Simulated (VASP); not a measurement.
# CaSi (Cmcm) in VASP: further runs

CaSi is run at these levels: r2SCAN; tasks: single point.

Program: VASP 6.6.1. These are calculated values, not measurements. Logs are shortened: lines on timing, memory, paths and dates and some standing lists are left out, and cuts for length are marked.

### 1 The cell of the first run

Symmetry: Cmcm, No. 63, orthorhombic system. The conventional cell has a = 4.603 Å, b = 10.840 Å, c = 3.952 Å, α = 90.00°, β = 90.00°, γ = 90.00°. Within 4.1 Å of Ca (site symmetry m2m) lie 7 Si at 3.13 to 3.21 Å and 8 Ca at 3.58 to 3.95 Å. Si (site symmetry m2m) has 2 Si at 2.47 Å and 7 Ca at 3.13 to 3.21 Å within 3.3 Å.

### 2 Single point, r2SCAN

POSCAR

```
CaSi
1.0
    2.3017419900     -5.4197804200      0.0000000000
    2.3017419900      5.4197804200      0.0000000000
    0.0000000000      0.0000000000      3.9522601900
Ca Si
2 2
Direct
    0.6376835983      0.3623164017      0.2500000000
    0.3623164017      0.6376835983      0.7500000000
    0.9319287430      0.0680712570      0.2500000000
    0.0680712570      0.9319287430      0.7500000000
```

INCAR.step1

```
PREC = Accurate ; ENCUT = 520
ISMEAR = -1 ; SIGMA = 0.1
LREAL = F ; LASPH = T
NELM = 80 ; NBANDS = 22
GGA = PE ; ALGO = Normal
EDIFF = 1E-4 ; LWAVE = T
LCHARG = F
```

INCAR.step2

```
PREC = Accurate ; ENCUT = 520
EDIFF = 1E-6 ; ISMEAR = -1
SIGMA = 0.1 ; LREAL = F
LASPH = T ; NELM = 80
ALGO = Normal ; ISIF = 2
LWAVE = F ; LCHARG = F
METAGGA = R2SCAN ; LMIXTAU = T
NBANDS = 22 ; ISTART = 1
```

KPOINTS

```
Automatic mesh
0
Gamma
  8 8 9
```

Potentials or basis: VASP PAW PBE potentials, release 64 (Ca_sv, Si).

Run with:

```
$ cat potpaw_PBE.64/Ca_sv/POTCAR potpaw_PBE.64/Si/POTCAR > POTCAR
$ cp INCAR.step1 INCAR
$ mpirun -np 1 vasp_std > vasp.out
$ cp INCAR.step2 INCAR
$ mpirun -np 1 vasp_std > vasp.out
```

OUTCAR:

```text
PREC = Accurate
   ENCUT = 520
   EDIFF = 1E-6
   ISMEAR = -1
   LREAL = F
   LASPH = T
   NELM = 80
   ISIF = 2
   METAGGA = R2SCAN
   ISTART = 1

 ion  position               nearest neighbor table
   1  0.638  0.362  0.250-   4 3.13   4 3.13   4 3.13   4 3.13
   2  0.362  0.638  0.750-   3 3.13   3 3.13   3 3.13   3 3.13
   3  0.932  0.068  0.250-   4 2.47   4 2.47   2 3.13   2 3.13   2 3.13   2 3.13
   4  0.068  0.932  0.750-   3 2.47   3 2.47   1 3.13   1 3.13   1 3.13   1 3.13

  LATTYP: Found a base centered orthorhombic cell.
 ALAT       =     4.6034839800
 B/A-ratio  =     2.3546428938
 C/A-ratio  =     0.8585367533

  Lattice vectors:

 A1 = (   2.3017419900,  -5.4197804200,   0.0000000000)
 A2 = (   2.3017419900,   5.4197804200,   0.0000000000)
 A3 = (   0.0000000000,   0.0000000000,   3.9522601900)

Analysis of symmetry for initial positions (statically):
=====================================================================
 Subroutine PRICEL returns:
 Original cell was already a primitive cell.

 Routine SETGRP: Setting up the symmetry group for a
 base centered orthorhombic supercell.

 Subroutine GETGRP returns: Found  8 space group operations
 (whereof  4 operations were pure point group operations)
 out of a pool of  8 trial point group operations.

The static configuration has the point symmetry C_2h.
 The point group associated with its full space group is D_2h.

Analysis of symmetry for dynamics (positions and initial velocities):
=====================================================================
 Subroutine PRICEL returns:
 Original cell was already a primitive cell.

 Routine SETGRP: Setting up the symmetry group for a
 base centered orthorhombic supercell.

 Subroutine GETGRP returns: Found  8 space group operations
 (whereof  4 operations were pure point group operations)
 out of a pool of  8 trial point group operations.

The dynamic configuration has the point symmetry C_2h.
 The point group associated with its full space group is D_2h.

 Subroutine INISYM returns: Found  8 space group operations
 (whereof  4 operations are pure point group operations),
 and found     1 'primitive' translations

----------------------------------------------------------------------------------------

                                     Primitive cell

  volume of cell :      98.6084

  direct lattice vectors                    reciprocal lattice vectors
[... 83 lines left out ...]
   ISTART =      1    job   : 0-new  1-cont  2-samecut
   ICHARG =      0    charge: 1-file 2-atom 10-const
   ISPIN  =      1    spin polarized calculation?
   LNONCOLLINEAR =      F non collinear calculations
   LSORBIT =      F    spin-orbit coupling
   LASPH  =      T    aspherical Exc in radial PAW
   ENCUT  =  520.0 eV  38.22 Ry    6.18 a.u.  10.95 10.95  7.35*2*pi/ulx,y,z
   NELM   =     80;   NELMIN=  2; NELMDL=  0     # of ELM steps
   EDIFF  = 0.1E-05   stopping-criterion for ELM
   LREAL  =      F    real-space projection
[... 7 lines left out ...]
   TEBEG  =    0.0;   TEEND  =   0.0 temperature during run
   PSTRESS=    0.0 pullay stress
   NELECT =      28.0000    total number of electrons
   NUPDOWN=      -1.0000    fix difference up-down
   EMIN   =  10.00;   EMAX   =-10.00  energy-range for DOS
   EFERMI =   0.00;   METHOD = LEGACY
   ISMEAR =    -1;   SIGMA  =   0.10  broadening in eV -4-tet -1-fermi 0-gaus
   EFERMI_NEDOS =   21; number of points for ismear=-14 and -15
   IALGO  =     38    algorithm
   IMIX   =      4    mixing-type and parameters
     AMIX     =   0.40;   BMIX     =  1.00
     AMIX_MAG =   1.60;   BMIX_MAG =  1.00
  volume/ion in A,a.u.               =      24.65       166.36
  Fermi-wavevector in a.u.,A,eV,Ry     =   1.076026  2.033395 15.753269  1.157833
  Thomas-Fermi vector in A             =   2.211899
   LORBIT       =      0    0 simple, 1 ext, 2 COOP (PROOUT), +10 PAW based schemes
   METAGGA = R2SCAN    functional components
   LHFCALC =     F    Hartree Fock is set to
   AEXX    =    0.0000 exact exchange contribution
   IVDW    =     0    specifies the selected vdW correction
   LEPSILON=     F    determine dielectric tensor
   LRPA    =     F    only Hartree local field effects (RPA)
 non-spin polarized calculation
  energy-cutoff  :      520.00
  volume of cell :       98.61
 maximum number of plane-waves:      2684
 NGX is ok and might be reduce to    48
   NGX = 21   NGY = 21   NGZ = 15

 number of electron      28.0000000 magnetization

 Free energy of the ion-electron system (eV)
  ---------------------------------------------------
  ext. energy  EPLUGINS =         0.00000000
  ---------------------------------------------------
  free energy    TOTEN  =       -34.02358594 eV

  energy without entropy =      -33.97706335  energy(sigma->0) =      -34.00032464

 E-fermi :   4.7564     XC(G=0):  -9.5975

 val. band max:        4.7548836199   @ k =  -0.2500   0.1250   0.3333
 cond. band min:       4.7621903479   @ k =   0.5000   0.3750   0.2222
 fundamental gap:      0.0073067280
 Fermi energy:         4.7564440481

 k-point     1 :       0.0000    0.0000    0.0000
  band No.  band energies     occupation
      1     -38.3185      2.00000
      2     -38.2932      2.00000
      3     -18.5802      2.00000
      4     -18.4836      2.00000
      5     -18.4628      2.00000
      6     -18.4333      2.00000
[... 589 lines left out ...]
     21       8.7190      0.00000
     22       9.2513      0.00000

 [... further k-points ...]

------------------------ aborting loop because EDIFF is reached ----------------------------------------

  FORCE on cell =-STRESS in cart. coord.  units (eV):
  Direction    XX          YY          ZZ          XY          YZ          ZX
  --------------------------------------------------------------------------------------
  -------------------------------------------------------------------------------------
  Total       -1.1429233     -1.0798120     -1.3321619      0.0000000      0.0000000      0.0000000
  in kB      -18.5700813    -17.5446563    -21.6448081      0.0000000      0.0000000      0.0000000
  external PRESSURE =     -19.2531819 kB  Pullay stress =       0.0000000 kB

 VOLUME and BASIS-vectors are now :
 -----------------------------------------------------------------------------
  energy-cutoff  :      520.00
  volume of cell :       98.61
      direct lattice vectors                 reciprocal lattice vectors
     2.301741990 -5.419780420  0.000000000     0.217226780 -0.092254660  0.000000000
     2.301741990  5.419780420  0.000000000     0.217226780  0.092254660  0.000000000
     0.000000000  0.000000000  3.952260190     0.000000000  0.000000000  0.253019779

 POSITION                                       TOTAL-FORCE (eV/Angst)
 -----------------------------------------------------------------------------------
      2.30174     -1.49243      0.98807         0.000000     -0.007988      0.000000
      2.30174      1.49243      2.96420         0.000000      0.007988     -0.000000
      2.30174     -4.68192      0.98807         0.000000     -0.010513      0.000000
      2.30174      4.68192      2.96420         0.000000      0.010513      0.000000
 -----------------------------------------------------------------------------------
    total drift:                                0.000000     -0.000000      0.000000

  FREE ENERGIE OF THE ION-ELECTRON SYSTEM (eV)
  ---------------------------------------------------
  free  energy   TOTEN  =       -34.0235859356 eV

  energy  without entropy=      -33.9770633453  energy(sigma->0) =      -34.00032464
```

It took 12 min on 1 thread of AMD EPYC 9R45 (Zen 5), shared host; peak memory 0.38 GiB.

Results:

* Free energy: -34.0236 eV
* Pressure: -1.9 GPa
* Largest force: 0.011 eV/Å
* Band gap on the k mesh: zero (bands 14 and 15 overlap by 0.79 eV)

Forces on the atoms (eV/Å):
```
Ca   0.000 -0.008  0.000
Ca   0.000  0.008  0.000
Si   0.000 -0.011  0.000
Si   0.000  0.011  0.000
```

Caveat: the PAW data sets were made with another functional, which shifts forces and pressure a little.

### 3 Single point, r2SCAN

This run uses another cell than the first one, of 25.13 Å³/atom.

POSCAR

```
CaSi
1.0
    2.3164031700     -5.4543022500      0.0000000000
    2.3164031700      5.4543022500      0.0000000000
    0.0000000000      0.0000000000      3.9774345000
Ca Si
2 2
Direct
    0.6372451442      0.3627548558      0.2500000000
    0.3627548558      0.6372451442      0.7500000000
    0.9322177147      0.0677822853      0.2500000000
    0.0677822853      0.9322177147      0.7500000000
```

INCAR.step1

```
SYSTEM = CaSi
PREC = Accurate
ENCUT = 520
ISMEAR = -1
SIGMA = 0.1
LREAL = .FALSE.
LASPH = .TRUE.
NELM = 60
NBANDS = 22
GGA = PE
ALGO = Normal
EDIFF = 1E-4
LWAVE = .TRUE.
LCHARG = .FALSE.
```

INCAR.step2

```
SYSTEM = CaSi
PREC = Accurate
ENCUT = 520
EDIFF = 1E-6
ISMEAR = -1
SIGMA = 0.1
LREAL = .FALSE.
LASPH = .TRUE.
NELM = 60
ALGO = Normal
ISIF = 2
LWAVE = .FALSE.
LCHARG = .FALSE.
METAGGA = R2SCAN
LMIXTAU = .TRUE.
NBANDS = 22
ISTART = 1
```

KPOINTS

```
Automatic mesh
0
G
  8 8 9
  0 0 0
```

Potentials or basis: VASP PAW PBE potentials, release 64 (Ca_sv, Si).

Run with:

```
$ cat potpaw_PBE.64/Ca_sv/POTCAR potpaw_PBE.64/Si/POTCAR > POTCAR
$ cp INCAR.step1 INCAR
$ mpirun -np 1 vasp_std > vasp.out
$ cp INCAR.step2 INCAR
$ mpirun -np 1 vasp_std > vasp.out
```

Wall time 13 min (1 thread of AMD EPYC 9R45 (Zen 5), shared host); peak memory 0.38 GiB.

Results (log left out):

```
Free energy            : -33.9959 eV
Pressure               : -2.8 GPa
Largest force          : 0.009 eV/Å
Band gap on the k mesh : zero (bands 14 and 15 overlap by 0.78 eV)
```

Forces on the atoms (eV/Å):
```
Ca   0.000 -0.008  0.000
Ca   0.000  0.008  0.000
Si   0.000 -0.009  0.000
Si   0.000  0.009  0.000
```

Stress tensor (GPa, compression positive):
```
-2.74  0.00  0.00
 0.00 -2.57  0.00
 0.00  0.00 -3.12
```

Levels at points of the mesh, in eV from the Fermi level:
```csv
k point,band 10,band 11,band 12,band 13,band 14,band 15,band 16,band 17,band 18,band 19
"(0.00, 0.00, 0.00)",-5.60,-2.75,-2.60,-2.13,-0.29,0.79,0.86,2.89,3.04,3.30
"(0.50, 0.00, 0.00)",-5.50,-4.28,-2.32,-2.29,-0.91,1.00,1.66,1.68,3.08,3.19
"(0.50, 0.50, 0.00)",-6.42,-2.53,-2.17,-1.06,-0.09,-0.06,2.00,2.01,2.47,2.77
```

Caveat: the PAW data sets were made with another functional, which shifts forces and pressure a little.
